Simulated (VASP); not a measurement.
# YVO4 (I4_1/amd) in VASP: single point with PBE

Aim: the single point of YVO4 with PBE.

All numbers are computed with VASP 6.6.1; they aren't measurements. Logs are shortened: lines on timing, memory, paths and dates and some standing lists are left out, and cuts for length are marked.

## 1. The structure

It takes space group I4_1/amd (No. 141, tetragonal). Conventional cell: a = 7.190 Å, b = 7.190 Å, c = 6.312 Å, α = 90.00°, β = 90.00°, γ = 90.00°. Around Y (site symmetry -4m2) lie 8 O at 2.32 to 2.45 Å. V (site symmetry -4m2) has 4 O at 1.72 Å as nearest neighbours. Around O (site symmetry m) lie 1 V at 1.72 Å.

## 2. Single point, PBE

Contents of INCAR:

```
SYSTEM = YVO4
  ALGO = Fast
  EDIFF = 1E-6
  ENCUT = 520
  GGA = PE
  ISIF = 2
  ISMEAR = -1
  LASPH = .True.
  LCHARG = .False.
  LREAL = .False.
  LWAVE = .False.
  NBANDS = 60
  NELM = 100
  PREC = Accurate
  SIGMA = 0.02
```

Contents of KPOINTS:

```
k-points
0
Gamma
  6 6 6
  0 0 0
```

Contents of POSCAR:

```
YVO4
1.0
   -3.5947614507      3.5947614507      3.1561648147
    3.5947614507     -3.5947614507      3.1561648147
    3.5947614507      3.5947614507     -3.1561648147
Y V O
2 2 8
Direct
    0.0000000000      0.0000000000      0.0000000000
    0.7500000000      0.2500000000      0.5000000000
    0.5000000000      0.5000000000      0.0000000000
    0.2500000000      0.7500000000      0.5000000000
    0.5100879374      0.3261082361      0.1839797013
    0.0761082361      0.3921285348      0.3160202987
    0.1421285348      0.3261082361      0.8160202987
    0.0761082361      0.7600879374      0.6839797013
    0.2399120626      0.9238917639      0.3160202987
    0.6738917639      0.4899120626      0.8160202987
    0.6078714652      0.9238917639      0.6839797013
    0.6738917639      0.8578714652      0.1839797013
```

Potentials or basis: VASP PAW PBE potentials, release 64 (Y_sv, V_sv, O).

The run is started by

```bash
> cat potpaw_PBE.64/Y_sv/POTCAR potpaw_PBE.64/V_sv/POTCAR potpaw_PBE.64/O/POTCAR > POTCAR
> mpirun -np 1 vasp_std > vasp.out
```

OUTCAR:

```text
SYSTEM = YVO4
   EDIFF = 1E-6
   ENCUT = 520
   GGA = PE
   ISIF = 2
   ISMEAR = -1
   LASPH = .True.
   LREAL = .False.
   NELM = 100
   PREC = Accurate

 ion  position               nearest neighbor table
   1  0.000  0.000  0.000-   8 2.32   9 2.32   6 2.32  11 2.32   7 2.45  12 2.45   5 2.45  10 2.45
                             3 3.16   3 3.16   2 3.93   2 3.93   2 3.93   2 3.93
   2  0.750  0.250  0.500-   5 2.32  10 2.32   7 2.32  12 2.32  11 2.45   6 2.45   8 2.45   9 2.45
                             4 3.16   4 3.16   1 3.93   1 3.93   1 3.93   1 3.93
   3  0.500  0.500  0.000-   7 1.72  12 1.72  10 1.72   5 1.72   1 3.16   1 3.16
   4  0.250  0.750  0.500-   6 1.72  11 1.72   9 1.72   8 1.72   2 3.16   2 3.16
   5  0.510  0.326  0.184-   3 1.72   2 2.32   1 2.45
   6  0.076  0.392  0.316-   4 1.72   1 2.32   2 2.45
   7  0.142  0.326  0.816-   3 1.72   2 2.32   1 2.45
   8  0.076  0.760  0.684-   4 1.72   1 2.32   2 2.45
   9  0.240  0.924  0.316-   4 1.72   1 2.32   2 2.45
  10  0.674  0.490  0.816-   3 1.72   2 2.32   1 2.45
  11  0.608  0.924  0.684-   4 1.72   1 2.32   2 2.45
  12  0.674  0.858  0.184-   3 1.72   2 2.32   1 2.45

  LATTYP: Found a body centered tetragonal cell.
 ALAT       =     7.1895229014
 C/A-ratio  =     0.8779900580

  Lattice vectors:

 A1 = (  -3.5947614507,   3.5947614507,   3.1561648147)
 A2 = (   3.5947614507,  -3.5947614507,   3.1561648147)
 A3 = (   3.5947614507,   3.5947614507,  -3.1561648147)

Analysis of symmetry for initial positions (statically):
=====================================================================
 Subroutine PRICEL returns:
 Original cell was already a primitive cell.

 Routine SETGRP: Setting up the symmetry group for a
 body centered tetragonal supercell.

 Subroutine GETGRP returns: Found 16 space group operations
 (whereof  8 operations were pure point group operations)
 out of a pool of 16 trial point group operations.

The static configuration has the point symmetry D_2d.
 The point group associated with its full space group is D_4h.

Analysis of symmetry for dynamics (positions and initial velocities):
=====================================================================
 Subroutine PRICEL returns:
 Original cell was already a primitive cell.

 Routine SETGRP: Setting up the symmetry group for a
 body centered tetragonal supercell.

 Subroutine GETGRP returns: Found 16 space group operations
 (whereof  8 operations were pure point group operations)
 out of a pool of 16 trial point group operations.

The dynamic configuration has the point symmetry D_2d.
 The point group associated with its full space group is D_4h.

 Subroutine INISYM returns: Found 16 space group operations
 (whereof  8 operations are pure point group operations),
 and found     1 'primitive' translations

----------------------------------------------------------------------------------------

                                     Primitive cell

  volume of cell :     163.1398

  direct lattice vectors                    reciprocal lattice vectors
    -3.594761451  3.594761451  3.156164815     0.000000000  0.139091288  0.158420117
     3.594761451 -3.594761451  3.156164815     0.139091288  0.000000000  0.158420117
     3.594761451  3.594761451 -3.156164815     0.139091288  0.139091288  0.000000000

  length of vectors
     5.983811170  5.983811170  5.983811170     0.210815844  0.210815844  0.196704786

  position of ions in fractional coordinates (direct lattice)
     0.000000000  0.000000000  0.000000000
     0.750000000  0.250000000  0.500000000
     0.500000000  0.500000000  0.000000000
     0.250000000  0.750000000  0.500000000
     0.510087937  0.326108236  0.183979701
     0.076108236  0.392128535  0.316020299
     0.142128535  0.326108236  0.816020299
     0.076108236  0.760087937  0.683979701
     0.239912063  0.923891764  0.316020299
     0.673891764  0.489912063  0.816020299
     0.607871465  0.923891764  0.683979701
     0.673891764  0.857871465  0.183979701

  ion indices of the primitive-cell ions
   primitive index   ion index
                 1           1
                 2           2
                 3           3
                 4           4
                 5           5
                 6           6
                 7           7
                 8           8
                 9           9
                10          10
                11          11
                12          12

----------------------------------------------------------------------------------------

 KPOINTS: k-points

Automatic generation of k-mesh.
 Grid dimensions read from file:
 generate k-points for:    6    6    6

 Generating k-lattice:

  Cartesian coordinates                     Fractional coordinates (reciprocal lattice)
     0.000000000  0.023181881  0.026403353     0.166666667  0.000000000 -0.000000000
     0.023181881  0.000000000  0.026403353     0.000000000  0.166666667 -0.000000000
     0.023181881  0.023181881  0.000000000     0.000000000  0.000000000  0.166666667

  Length of vectors
     0.035135974  0.035135974  0.032784131

  Shift w.r.t. Gamma in fractional coordinates (k-lattice)
     0.000000000  0.000000000  0.000000000

 Subroutine IBZKPT returns following result:
 ===========================================

 Found     30 irreducible k-points:

 Following reciprocal coordinates:
            Coordinates               Weight
  0.000000  0.000000  0.000000      1.000000
  0.166667  0.000000 -0.000000      8.000000
  0.333333  0.000000 -0.000000      8.000000
  0.500000  0.000000 -0.000000      4.000000
  0.166667  0.166667  0.000000      8.000000
  0.333333  0.166667 -0.000000     16.000000
[... 16 lines left out ...]
 -0.333333 -0.333333  0.166667      8.000000
 -0.166667 -0.333333  0.166667      8.000000
 [... further k-points ...]
   k-points           NKPTS =     30   k-points in BZ     NKDIM =     30   number of bands    NBANDS=     60
   number of dos      NEDOS =    301   number of ions     NIONS =     12
   total plane-waves  NPLWV = 110592
   dimension x,y,z NGX =    48 NGY =   48 NGZ =   48
   dimension x,y,z NGXF=    96 NGYF=   96 NGZF=   96
   ions per type =               2   2   8
   NGX,Y,Z   is equivalent  to a cutoff of  13.34, 13.34, 13.34 a.u.
   NGXF,Y,Z  is equivalent  to a cutoff of  26.67, 26.67, 26.67 a.u.
 SYSTEM =  YVO4
   PREC   = accura    normal or accurate (medium, high low for compatibility)
   ISTART =      0    job   : 0-new  1-cont  2-samecut
   ICHARG =      2    charge: 1-file 2-atom 10-const
   ISPIN  =      1    spin polarized calculation?
   LNONCOLLINEAR =      F non collinear calculations
   LSORBIT =      F    spin-orbit coupling
   LASPH  =      T    aspherical Exc in radial PAW
   ENCUT  =  520.0 eV  38.22 Ry    6.18 a.u.  11.13 11.13 11.13*2*pi/ulx,y,z
   NELM   =    100;   NELMIN=  2; NELMDL= -5     # of ELM steps
   EDIFF  = 0.1E-05   stopping-criterion for ELM
   LREAL  =      F    real-space projection
   EDIFFG = 0.1E-04   stopping-criterion for IOM
   NSW    =      0    number of steps for IOM
   IBRION =     -1    ionic relax: 0-MD 1-quasi-New 2-CG
   NFREE  =      0    steps in history (QN), initial steepest desc. (CG)
   ISIF   =      2    stress and relaxation
   ISYM   =      2    0-nonsym 1-usesym 2-fastsym
   POTIM  = 0.5000    time-step for ionic-motion
   TEBEG  =    0.0;   TEEND  =   0.0 temperature during run
   PSTRESS=    0.0 pullay stress
   NELECT =      96.0000    total number of electrons
   NUPDOWN=      -1.0000    fix difference up-down
   EMIN   =  10.00;   EMAX   =-10.00  energy-range for DOS
   EFERMI =   0.00;   METHOD = LEGACY
   ISMEAR =    -1;   SIGMA  =   0.02  broadening in eV -4-tet -1-fermi 0-gaus
   EFERMI_NEDOS =   21; number of points for ismear=-14 and -15
   IALGO  =     68    algorithm
   IMIX   =      4    mixing-type and parameters
     AMIX     =   0.40;   BMIX     =  1.00
     AMIX_MAG =   1.60;   BMIX_MAG =  1.00
  volume/ion in A,a.u.               =      13.59        91.74
  Fermi-wavevector in a.u.,A,eV,Ry     =   1.371867  2.592452 25.606419  1.882019
  Thomas-Fermi vector in A             =   2.497525
   LORBIT       =      0    0 simple, 1 ext, 2 COOP (PROOUT), +10 PAW based schemes
   GGA     = PE    functional components
   LHFCALC =     F    Hartree Fock is set to
   AEXX    =    0.0000 exact exchange contribution
   IVDW    =     0    specifies the selected vdW correction
   LEPSILON=     F    determine dielectric tensor
   LRPA    =     F    only Hartree local field effects (RPA)
 non-spin polarized calculation
 RMM-DIIS sequential band-by-band and
  energy-cutoff  :      520.00
  volume of cell :      163.14
 maximum number of plane-waves:      4414
 NGX is ok and might be reduce to    48
   NGX = 23   NGY = 23   NGZ = 23

 number of electron      96.0000012 magnetization

 Free energy of the ion-electron system (eV)
  ---------------------------------------------------
  ext. energy  EPLUGINS =         0.00000000
  ---------------------------------------------------
  free energy    TOTEN  =      -107.19196245 eV

  energy without entropy =     -107.19196245  energy(sigma->0) =     -107.19196245

 E-fermi :   1.6455     XC(G=0): -10.0792

 val. band max:        1.2462425668   @ k =   0.0000   0.0000   0.0000
 cond. band min:       4.1314531034   @ k =   0.0000   0.0000   0.0000
 fundamental gap:      2.8852105366
 Fermi energy:         1.6454562469

 k-point     1 :       0.0000    0.0000    0.0000
  band No.  band energies     occupation
      1     -62.3752      2.00000
      2     -62.3747      2.00000
      3     -38.6632      2.00000
      4     -38.6422      2.00000
      5     -36.4459      2.00000
      6     -36.4458      2.00000
[... 1501 lines left out ...]
     59       8.3697      0.00000
     60       8.6815      0.00000

 [... further k-points ...]

------------------------ aborting loop because EDIFF is reached ----------------------------------------

  FORCE on cell =-STRESS in cart. coord.  units (eV):
  Direction    XX          YY          ZZ          XY          YZ          ZX
  --------------------------------------------------------------------------------------
  -------------------------------------------------------------------------------------
  Total        0.4647930      0.4647930      0.7557209      0.0000000     -0.0000000      0.0000000
  in kB        4.5646802      4.5646802      7.4218507      0.0000000     -0.0000000      0.0000000
  external PRESSURE =       5.5170704 kB  Pullay stress =       0.0000000 kB

 VOLUME and BASIS-vectors are now :
 -----------------------------------------------------------------------------
  energy-cutoff  :      520.00
  volume of cell :      163.14
      direct lattice vectors                 reciprocal lattice vectors
    -3.594761451  3.594761451  3.156164815     0.000000000  0.139091288  0.158420117
     3.594761451 -3.594761451  3.156164815     0.139091288  0.000000000  0.158420117
     3.594761451  3.594761451 -3.156164815     0.139091288  0.139091288  0.000000000

 POSITION                                       TOTAL-FORCE (eV/Angst)
 -----------------------------------------------------------------------------------
      0.00000      0.00000      0.00000         0.000000      0.000000     -0.000000
      0.00000      3.59476      1.57808        -0.000000      0.000000     -0.000000
      0.00000      0.00000      3.15616         0.000000      0.000000     -0.000000
      3.59476      0.00000      1.57808         0.000000      0.000000     -0.000000
     -0.00000      1.32273      2.05850        -0.000000      0.117767     -0.089504
      2.27204      0.00000      0.48042        -0.117767      0.000000     -0.089504
      3.59476      2.27204     -1.09766         0.000000     -0.117767     -0.089504
      4.91749     -0.00000      0.48042         0.117767      0.000000     -0.089504
      3.59476     -1.32273      2.67574         0.000000     -0.117767      0.089504
      2.27204      3.59476      1.09766        -0.117767      0.000000      0.089504
      3.59476      1.32273      2.67574        -0.000000      0.117767      0.089504
      1.32273      0.00000      4.25383         0.117767     -0.000000      0.089504
 -----------------------------------------------------------------------------------
    total drift:                               -0.000000     -0.000000      0.000000

  FREE ENERGIE OF THE ION-ELECTRON SYSTEM (eV)
  ---------------------------------------------------
  free  energy   TOTEN  =      -107.1919624462 eV

  energy  without entropy=     -107.1919624461  energy(sigma->0) =     -107.19196245
```

Wall time 11 min (1 thread of Intel Xeon Platinum 8488C (Sapphire Rapids), shared host); peak memory 0.48 GiB.

Results:

- Free energy: -107.1920 eV
- Pressure: 0.6 GPa
- Largest force: 0.148 eV/Å
- Band gap on the k mesh: 2.89 eV, direct

Forces in eV/Å, atoms in the order of the input:
```
Y    0.000  0.000  0.000
Y    0.000  0.000  0.000
V    0.000  0.000  0.000
V    0.000  0.000  0.000
O    0.000  0.118 -0.090
O   -0.118  0.000 -0.090
O    0.000 -0.118 -0.090
O    0.118  0.000 -0.090
O    0.000 -0.118  0.090
O   -0.118  0.000  0.090
O    0.000  0.118  0.090
O    0.118  0.000  0.090
```
